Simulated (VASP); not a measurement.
# Shielding tensors and field gradients of SrHfO3, part 2 of 6

Wanted: the shieldings and field gradients at the nuclei of SrHfO3. The cell has space group P4mm, a computed entry that need not be the common form of this compound. The start is a computed cell from the Materials Project.

VASP 6.6.1, plane waves and PAW; the level of theory is named at each step.

So far. Step 2 (Ground state): The cell has a gap of 3.58 eV on this mesh and a pressure of -7.8 GPa, which holds the misfit of the given cell and coordinates with this functional, and any error of cutoff, mesh and data sets. Spin-orbit coupling is left out, which can shift or reorder these edges. Forces of up to 0.082 eV/Å remain in these settings, with PBE data sets under LDA.

## Step 3: Shielding tensors

This step: chemical shifts by linear response (GIPAW), LDA; plane waves and PAW (Hf_sv_GW, Sr_sv, O) (VASP 6.6.1).

LCHIMAG computes the induced currents by linear response. It needs tightly converged orbitals and a cutoff well above the default; LEFG adds the field gradients at no cost.

Contents of INCAR:

```
SYSTEM = SrHfO3
PREC = Accurate
ENCUT = 560
EDIFF = 1E-09
NELM = 100
ISMEAR = 0
SIGMA = 0.01
LREAL = .FALSE.
ALGO = Normal
GGA = CA
NBANDS = 26
LASPH = .TRUE.
LWAVE = .FALSE.
LCHARG = .FALSE.
KPAR = 2
LCHIMAG = .TRUE.
LEFG = .TRUE.
DQ = 0.001
ICHIBARE = 1
LNMR_SYM_RED = .TRUE.
```

Contents of POSCAR:

```
SrHfO3
1.0
    4.1381090000      0.0000000000      0.0000000000
    0.0000000000      4.1381090000      0.0000000000
    0.0000000000      0.0000000000      4.1467360000
Hf Sr O
1 1 3
Direct
    0.0000000000      0.0000000000      0.9928190000
    0.5000000000      0.5000000000      0.5148160000
    0.0000000000      0.0000000000      0.4859320000
    0.0000000000      0.5000000000      0.9752170000
    0.5000000000      0.0000000000      0.9752170000
```

Contents of KPOINTS:

```
Automatic mesh
0
Gamma
6 6 6
0 0 0
```

PAW data sets: Hf_sv_GW, Sr_sv and O (LDA family, release 64).

Started as:

```console
mpirun -np 2 vasp_std
```

The log of the run:

```text
[banner, memory and clock lines left out]
running    2 mpi-ranks, on    1 nodes
 distrk:  each k-point on    1 cores,    2 groups
 distr:  one band on    1 cores,    1 groups

 POSCAR found type information on POSCAR HfSrO
 POSCAR found :  3 types and       5 ions
 LDA part: xc-table for (Slater(with rela. corr.)+CA(PZ))
 , standard interpolation
 POSCAR, INCAR and KPOINTS ok, starting setup
 FFT: planning ... GRIDC
 FFT: planning ... GRID_SOFT
 FFT: planning ... GRID
 WAVECAR not read
 entering main loop
       N       E                     dE             d eps       ncg     rms          rms(c)
DAV:   1     0.301974049181E+03    0.30197E+03   -0.23641E+04  2080   0.160E+03
DAV:   2    -0.394849478658E+02   -0.34146E+03   -0.33484E+03  2856   0.358E+02
DAV:   3    -0.571266434650E+02   -0.17642E+02   -0.17596E+02  2656   0.892E+01
DAV:   4    -0.578424953924E+02   -0.71585E+00   -0.71500E+00  3538   0.103E+01
DAV:   5    -0.578478412977E+02   -0.53459E-02   -0.53456E-02  2656   0.886E-01    0.771E+01
DAV:   6    -0.501626281279E+02    0.76852E+01   -0.41760E+01  2364   0.338E+01    0.679E+01
DAV:   7    -0.498382103651E+02    0.32442E+00   -0.25985E+00  2798   0.102E+01    0.584E+01
DAV:   8    -0.502793964674E+02   -0.44119E+00   -0.21086E+00  2556   0.110E+01    0.842E+01
DAV:   9    -0.497547123481E+02    0.52468E+00   -0.14155E+00  2412   0.862E+00    0.156E+01
DAV:  10    -0.497556116564E+02   -0.89931E-03   -0.28806E-02  3054   0.984E-01    0.544E+00
DAV:  11    -0.497553609088E+02    0.25075E-03   -0.12889E-03  2840   0.208E-01    0.295E+00
DAV:  12    -0.497553404020E+02    0.20507E-04   -0.14891E-04  2804   0.776E-02    0.867E-01
DAV:  13    -0.497553285964E+02    0.11806E-04   -0.65242E-05  3206   0.472E-02    0.144E-01
DAV:  14    -0.497553288484E+02   -0.25199E-06   -0.64396E-06  2964   0.154E-02    0.968E-02
DAV:  15    -0.497553289205E+02   -0.72076E-07   -0.49307E-07  3178   0.418E-03    0.427E-02
DAV:  16    -0.497553289034E+02    0.17036E-07   -0.99577E-08  2772   0.240E-03    0.217E-02
DAV:  17    -0.497553289011E+02    0.23701E-08   -0.24110E-08  2786   0.966E-04    0.212E-03
DAV:  18    -0.497553289012E+02   -0.10141E-09   -0.18391E-09  2228   0.348E-04
ion   1
     0.0000000    -0.0000000    -0.0000000    -0.0078498    -0.0000000     0.0000000
     0.0000654    -0.0000000    -0.0000000    -0.0078498    -0.0000000     0.0000000
     0.0000901    -0.0000000    -0.0000000    -0.0078498    -0.0000000     0.0000000
     0.0001241    -0.0000000    -0.0000000    -0.0078498    -0.0000000     0.0000000
     0.0001709    -0.0000000    -0.0000000    -0.0078498    -0.0000000     0.0000000

     0.0000000     0.0000000    -0.0000000    -1.5970044    -0.0000000     0.0000000
     0.0000654     0.0000000    -0.0000000    -1.5949240    -0.0000000     0.0000000
     0.0000901     0.0000000    -0.0000000    -1.5938986    -0.0000000     0.0000000
     0.0001241     0.0000000    -0.0000000    -1.5923145    -0.0000000     0.0000000
     0.0001709     0.0000000    -0.0000000    -1.5898772    -0.0000000     0.0000000

ion   2
     0.0000000     0.0000000    -0.0000000    -0.0539985    -0.0000000    -0.0000000
     0.0000516     0.0000000    -0.0000000    -0.0539985    -0.0000000    -0.0000000
     0.0000711     0.0000000    -0.0000000    -0.0539985    -0.0000000    -0.0000000
     0.0000979     0.0000000    -0.0000000    -0.0539985    -0.0000000    -0.0000000
     0.0001348     0.0000000    -0.0000000    -0.0539985    -0.0000000    -0.0000000

     0.0000000     0.0000000    -0.0000000    -2.4507518    -0.0000000    -0.0000000
     0.0000516     0.0000000    -0.0000000    -2.4506071    -0.0000000    -0.0000000
     0.0000711     0.0000000    -0.0000000    -2.4505279    -0.0000000    -0.0000000
     0.0000979     0.0000000    -0.0000000    -2.4504006    -0.0000000    -0.0000000
     0.0001348     0.0000000    -0.0000000    -2.4501969    -0.0000000    -0.0000000

ion   3
     0.0000000     0.0000000     0.0000000     8.4218342     0.0000000    -0.0000000
     0.0000293     0.0000000     0.0000000     8.4218341     0.0000000    -0.0000000
     0.0000403     0.0000000     0.0000000     8.4218341     0.0000000    -0.0000000
     0.0000555     0.0000000     0.0000000     8.4218340     0.0000000    -0.0000000
     0.0000765     0.0000000     0.0000000     8.4218339     0.0000000    -0.0000000

     0.0000000     0.0000000     0.0000000    19.4489756     0.0000000    -0.0000000
     0.0000293     0.0000000     0.0000000    19.4489715     0.0000000    -0.0000000
     0.0000403     0.0000000     0.0000000    19.4489688     0.0000000    -0.0000000
     0.0000555     0.0000000     0.0000000    19.4489641     0.0000000    -0.0000000
     0.0000765     0.0000000     0.0000000    19.4489562     0.0000000    -0.0000000

ion   4
     0.0000000     0.0000000    -0.0000000    -3.9686416     0.0000000    -7.1733811
     0.0000293     0.0000000    -0.0000000    -3.9686416     0.0000000    -7.1733811
     0.0000403     0.0000000    -0.0000000    -3.9686416     0.0000000    -7.1733810
     0.0000555     0.0000000    -0.0000000    -3.9686416     0.0000000    -7.1733810
     0.0000765     0.0000000    -0.0000000    -3.9686415     0.0000000    -7.1733808

     0.0000000     0.0000000    -0.0000000    -8.9982462     0.0000000   -16.5251986
     0.0000293     0.0000000    -0.0000000    -8.9982443     0.0000000   -16.5251951
     0.0000403     0.0000000    -0.0000000    -8.9982430     0.0000000   -16.5251928
     0.0000555     0.0000000    -0.0000000    -8.9982409     0.0000000   -16.5251888
     0.0000765     0.0000000    -0.0000000    -8.9982373     0.0000000   -16.5251821

ion   5
     0.0000000    -0.0000000     0.0000000    -3.9686416    -0.0000000     7.1733811
     0.0000293    -0.0000000     0.0000000    -3.9686416    -0.0000000     7.1733811
     0.0000403    -0.0000000     0.0000000    -3.9686416    -0.0000000     7.1733810
     0.0000555    -0.0000000     0.0000000    -3.9686416    -0.0000000     7.1733810
     0.0000765    -0.0000000     0.0000000    -3.9686415    -0.0000000     7.1733808

     0.0000000    -0.0000000     0.0000000    -8.9982462    -0.0000000    16.5251986
     0.0000293    -0.0000000     0.0000000    -8.9982443    -0.0000000    16.5251951
     0.0000403    -0.0000000     0.0000000    -8.9982430    -0.0000000    16.5251928
     0.0000555    -0.0000000     0.0000000    -8.9982409    -0.0000000    16.5251888
     0.0000765    -0.0000000     0.0000000    -8.9982373    -0.0000000    16.5251821

   1 F= -.49755329E+02 E0= -.49755329E+02  d E =-.687658E-91
DAV:   1    -0.449454886839E+03   -0.44945E+03    0.00000E+00     0   0.000E+00
DAV:   2    -0.449454886839E+03    0.00000E+00    0.00000E+00     0   0.000E+00
[...]
N       E                     dE             d eps       ncg     rms
RMM:   1    -0.154256226791E+03   -0.15426E+03   -0.22723E+02  3323   0.619E+01
RMM:   2    -0.161108834680E+03   -0.68526E+01   -0.17204E+01  3921   0.110E+01
RMM:   3    -0.161453107748E+03   -0.34427E+00   -0.80956E-01  3966   0.202E+00
RMM:   4    -0.161473653032E+03   -0.20545E-01   -0.51900E-02  4059   0.467E-01
RMM:   5    -0.161475084567E+03   -0.14315E-02   -0.41134E-03  4013   0.106E-01
RMM:   6    -0.161475190111E+03   -0.10554E-03   -0.27064E-04  3963   0.255E-02
RMM:   7    -0.161475199542E+03   -0.94305E-05   -0.30939E-05  3578   0.665E-03
RMM:   8    -0.161475200252E+03   -0.71002E-06   -0.16729E-06  3049   0.168E-03
RMM:   9    -0.161475200314E+03   -0.62139E-07   -0.19091E-07  2607   0.456E-04
RMM:  10    -0.161475200319E+03   -0.49380E-08   -0.98208E-09  2090   0.142E-04
RMM:  11    -0.161475200319E+03   -0.40427E-09   -0.12942E-09  1606   0.702E-05
BDIR= 3  IDIR= 1  IQ=  0
DAV:   1    -0.898909890991E+03   -0.89891E+03   -0.57272E-10  1538   0.170E-04
DAV:   2    -0.898909890991E+03   -0.15916E-10   -0.11670E-10  1302   0.636E-05
       N       E                     dE             d eps       ncg     rms
RMM:   1    -0.154212290424E+03   -0.15421E+03   -0.22695E+02  3320   0.619E+01
RMM:   2    -0.161045878682E+03   -0.68336E+01   -0.17128E+01  3919   0.110E+01
RMM:   3    -0.161389557487E+03   -0.34368E+00   -0.80715E-01  3964   0.202E+00
RMM:   4    -0.161410039214E+03   -0.20482E-01   -0.51260E-02  4052   0.466E-01
RMM:   5    -0.161411463111E+03   -0.14239E-02   -0.40984E-03  3998   0.106E-01
RMM:   6    -0.161411568034E+03   -0.10492E-03   -0.26552E-04  3902   0.254E-02
RMM:   7    -0.161411577346E+03   -0.93123E-05   -0.30388E-05  3488   0.664E-03
RMM:   8    -0.161411578043E+03   -0.69665E-06   -0.16104E-06  2994   0.168E-03
RMM:   9    -0.161411578105E+03   -0.61793E-07   -0.18746E-07  2594   0.466E-04
RMM:  10    -0.161411578109E+03   -0.47921E-08   -0.87835E-09  2094   0.143E-04
RMM:  11    -0.161411578110E+03   -0.43087E-09   -0.13013E-09  1612   0.717E-05
BDIR= 3  IDIR= 1  IQ=  1
DAV:   1    -0.898965592559E+03   -0.89897E+03   -0.40725E-02  2166   0.125E+00
DAV:   2    -0.898965898793E+03   -0.30623E-03   -0.30623E-03  2910   0.299E-01
DAV:   3    -0.898965904291E+03   -0.54981E-05   -0.54981E-05  3014   0.292E-02
DAV:   4    -0.898965904326E+03   -0.34289E-07   -0.34265E-07  2964   0.260E-03
DAV:   5    -0.898965904326E+03   -0.55900E-09   -0.58325E-09  2484   0.216E-04
       N       E                     dE             d eps       ncg     rms
RMM:   1    -0.154171368798E+03   -0.15417E+03   -0.22670E+02  3321   0.619E+01
RMM:   2    -0.160984162120E+03   -0.68128E+01   -0.17071E+01  3919   0.110E+01
RMM:   3    -0.161325868067E+03   -0.34171E+00   -0.80101E-01  3965   0.202E+00
RMM:   4    -0.161346185113E+03   -0.20317E-01   -0.50836E-02  4058   0.465E-01
RMM:   5    -0.161347594579E+03   -0.14095E-02   -0.40494E-03  4012   0.106E-01
RMM:   6    -0.161347698253E+03   -0.10367E-03   -0.26249E-04  3965   0.254E-02
RMM:   7    -0.161347707393E+03   -0.91397E-05   -0.29753E-05  3574   0.660E-03
RMM:   8    -0.161347708079E+03   -0.68611E-06   -0.16062E-06  3042   0.166E-03
RMM:   9    -0.161347708139E+03   -0.60277E-07   -0.18514E-07  2612   0.453E-04
RMM:  10    -0.161347708144E+03   -0.47408E-08   -0.94567E-09  2092   0.140E-04
RMM:  11    -0.161347708144E+03   -0.38432E-09   -0.12123E-09  1601   0.693E-05
BDIR= 3  IDIR= 2  IQ= -1
DAV:   1    -0.898869421072E+03   -0.89887E+03   -0.47945E-02  2238   0.125E+00
DAV:   2    -0.898869702593E+03   -0.28152E-03   -0.28152E-03  2662   0.292E-01
DAV:   3    -0.898869708047E+03   -0.54540E-05   -0.54541E-05  3092   0.280E-02
DAV:   4    -0.898869708072E+03   -0.25326E-07   -0.25298E-07  2754   0.223E-03
DAV:   5    -0.898869708073E+03   -0.44361E-09   -0.42040E-09  2494   0.196E-04
       N       E                     dE             d eps       ncg     rms
RMM:   1    -0.133713700363E+03   -0.13371E+03   -0.14563E+02  3334   0.576E+01
RMM:   2    -0.138538981354E+03   -0.48253E+01   -0.15910E+01  3946   0.102E+01
RMM:   3    -0.138802551500E+03   -0.26357E+00   -0.62527E-01  4016   0.192E+00
RMM:   4    -0.138817597411E+03   -0.15046E-01   -0.39985E-02  4137   0.437E-01
RMM:   5    -0.138818518608E+03   -0.92120E-03   -0.26306E-03  4086   0.956E-02
RMM:   6    -0.138818582261E+03   -0.63653E-04   -0.18890E-04  4069   0.229E-02
RMM:   7    -0.138818587740E+03   -0.54785E-05   -0.15361E-05  3696   0.559E-03
RMM:   8    -0.138818588165E+03   -0.42497E-06   -0.12199E-06  3190   0.144E-03
RMM:   9    -0.138818588208E+03   -0.43207E-07   -0.14104E-07  2633   0.381E-04
RMM:  10    -0.138818588211E+03   -0.30472E-08   -0.66132E-09  2034   0.121E-04
RMM:  11    -0.138818588211E+03   -0.16684E-09   -0.63017E-10  1558   0.635E-05
BDIR= 3  IDIR= 2  IQ=  0
DAV:   1    -0.898909890991E+03   -0.89891E+03   -0.57338E-10  1538   0.170E-04
DAV:   2    -0.898909890991E+03   -0.36835E-10   -0.11962E-10  1302   0.636E-05
       N       E                     dE             d eps       ncg     rms
RMM:   1    -0.133732434878E+03   -0.13373E+03   -0.14568E+02  3333   0.576E+01
RMM:   2    -0.138558896699E+03   -0.48265E+01   -0.15905E+01  3945   0.102E+01
RMM:   3    -0.138823658166E+03   -0.26476E+00   -0.62857E-01  4014   0.192E+00
RMM:   4    -0.138838795731E+03   -0.15138E-01   -0.39937E-02  4127   0.437E-01
RMM:   5    -0.138839708381E+03   -0.91265E-03   -0.26006E-03  4063   0.953E-02
RMM:   6    -0.138839771323E+03   -0.62942E-04   -0.18797E-04  4028   0.228E-02
RMM:   7    -0.138839776769E+03   -0.54457E-05   -0.15251E-05  3659   0.556E-03
RMM:   8    -0.138839777190E+03   -0.42124E-06   -0.11998E-06  3161   0.143E-03
RMM:   9    -0.138839777234E+03   -0.43650E-07   -0.14080E-07  2606   0.386E-04
RMM:  10    -0.138839777237E+03   -0.29941E-08   -0.60295E-09  2036   0.123E-04
RMM:  11    -0.138839777237E+03   -0.21041E-09   -0.67828E-10  1566   0.649E-05
BDIR= 3  IDIR= 2  IQ=  1
DAV:   1    -0.898950659184E+03   -0.89895E+03   -0.47866E-02  2236   0.125E+00
DAV:   2    -0.898950940210E+03   -0.28103E-03   -0.28103E-03  2662   0.291E-01
DAV:   3    -0.898950945764E+03   -0.55538E-05   -0.55538E-05  3110   0.280E-02
DAV:   4    -0.898950945790E+03   -0.26220E-07   -0.26233E-07  2746   0.223E-03
DAV:   5    -0.898950945791E+03   -0.47953E-09   -0.46632E-09  2500   0.197E-04
       N       E                     dE             d eps       ncg     rms
RMM:   1    -0.133751365621E+03   -0.13375E+03   -0.14573E+02  3332   0.576E+01
RMM:   2    -0.138579061620E+03   -0.48277E+01   -0.15911E+01  3944   0.102E+01
RMM:   3    -0.138843716049E+03   -0.26465E+00   -0.62776E-01  4013   0.192E+00
RMM:   4    -0.138858824520E+03   -0.15108E-01   -0.39876E-02  4138   0.437E-01
RMM:   5    -0.138859735787E+03   -0.91127E-03   -0.25990E-03  4085   0.953E-02
RMM:   6    -0.138859798631E+03   -0.62843E-04   -0.18737E-04  4070   0.228E-02
RMM:   7    -0.138859804070E+03   -0.54399E-05   -0.15228E-05  3696   0.557E-03
RMM:   8    -0.138859804493E+03   -0.42260E-06   -0.12131E-06  3194   0.143E-03
RMM:   9    -0.138859804536E+03   -0.42959E-07   -0.14018E-07  2631   0.377E-04
RMM:  10    -0.138859804539E+03   -0.30307E-08   -0.65696E-09  2029   0.120E-04
RMM:  11    -0.138859804539E+03   -0.16624E-09   -0.62739E-10  1559   0.632E-05
       N       E                     dE             d eps       ncg     rms
RLQ:   1    -0.155195012969E+01   -0.15520E+01   -0.38374E+00  3098   0.876E+00
RLQ:   2    -0.162999547475E+01   -0.78045E-01   -0.15541E-01  3665   0.108E+00
RLQ:   3    -0.163386757881E+01   -0.38721E-02   -0.93095E-03  3658   0.198E-01
RLQ:   4    -0.163411502194E+01   -0.24744E-03   -0.63085E-04  3727   0.493E-02
RLQ:   5    -0.163413256585E+01   -0.17544E-04   -0.39950E-05  3508   0.115E-02
RLQ:   6    -0.163413379247E+01   -0.12266E-05   -0.37189E-06  2907   0.292E-03
RLQ:   7    -0.163413387025E+01   -0.77779E-07   -0.13872E-07  2471   0.654E-04
RLQ:   8    -0.163413387465E+01   -0.44030E-08   -0.14006E-08  2174   0.193E-04
RLQ:   9    -0.163413387494E+01   -0.28938E-09   -0.49997E-10  1588   0.718E-05
```

The job ended after 4.7 min (2 MPI ranks of Intel Xeon 6975P-C (Granite Rapids), shared host; peak memory 1.2 GiB).

(Part 2 of 6 ends here.)

[Lines on the potential files, build, host, timing and source positions are cut from VASP's logs without a mark.]

[Logs are printed without paths, hosts, clocks, repeated set-up lines and the standing remarks that a program may print on its own settings, such as how far it seeks lower states.]

[Hosts, paths, dates, database ids (printed as entryN), source tags and the programs' standing remarks are cut or masked in the printed files.]
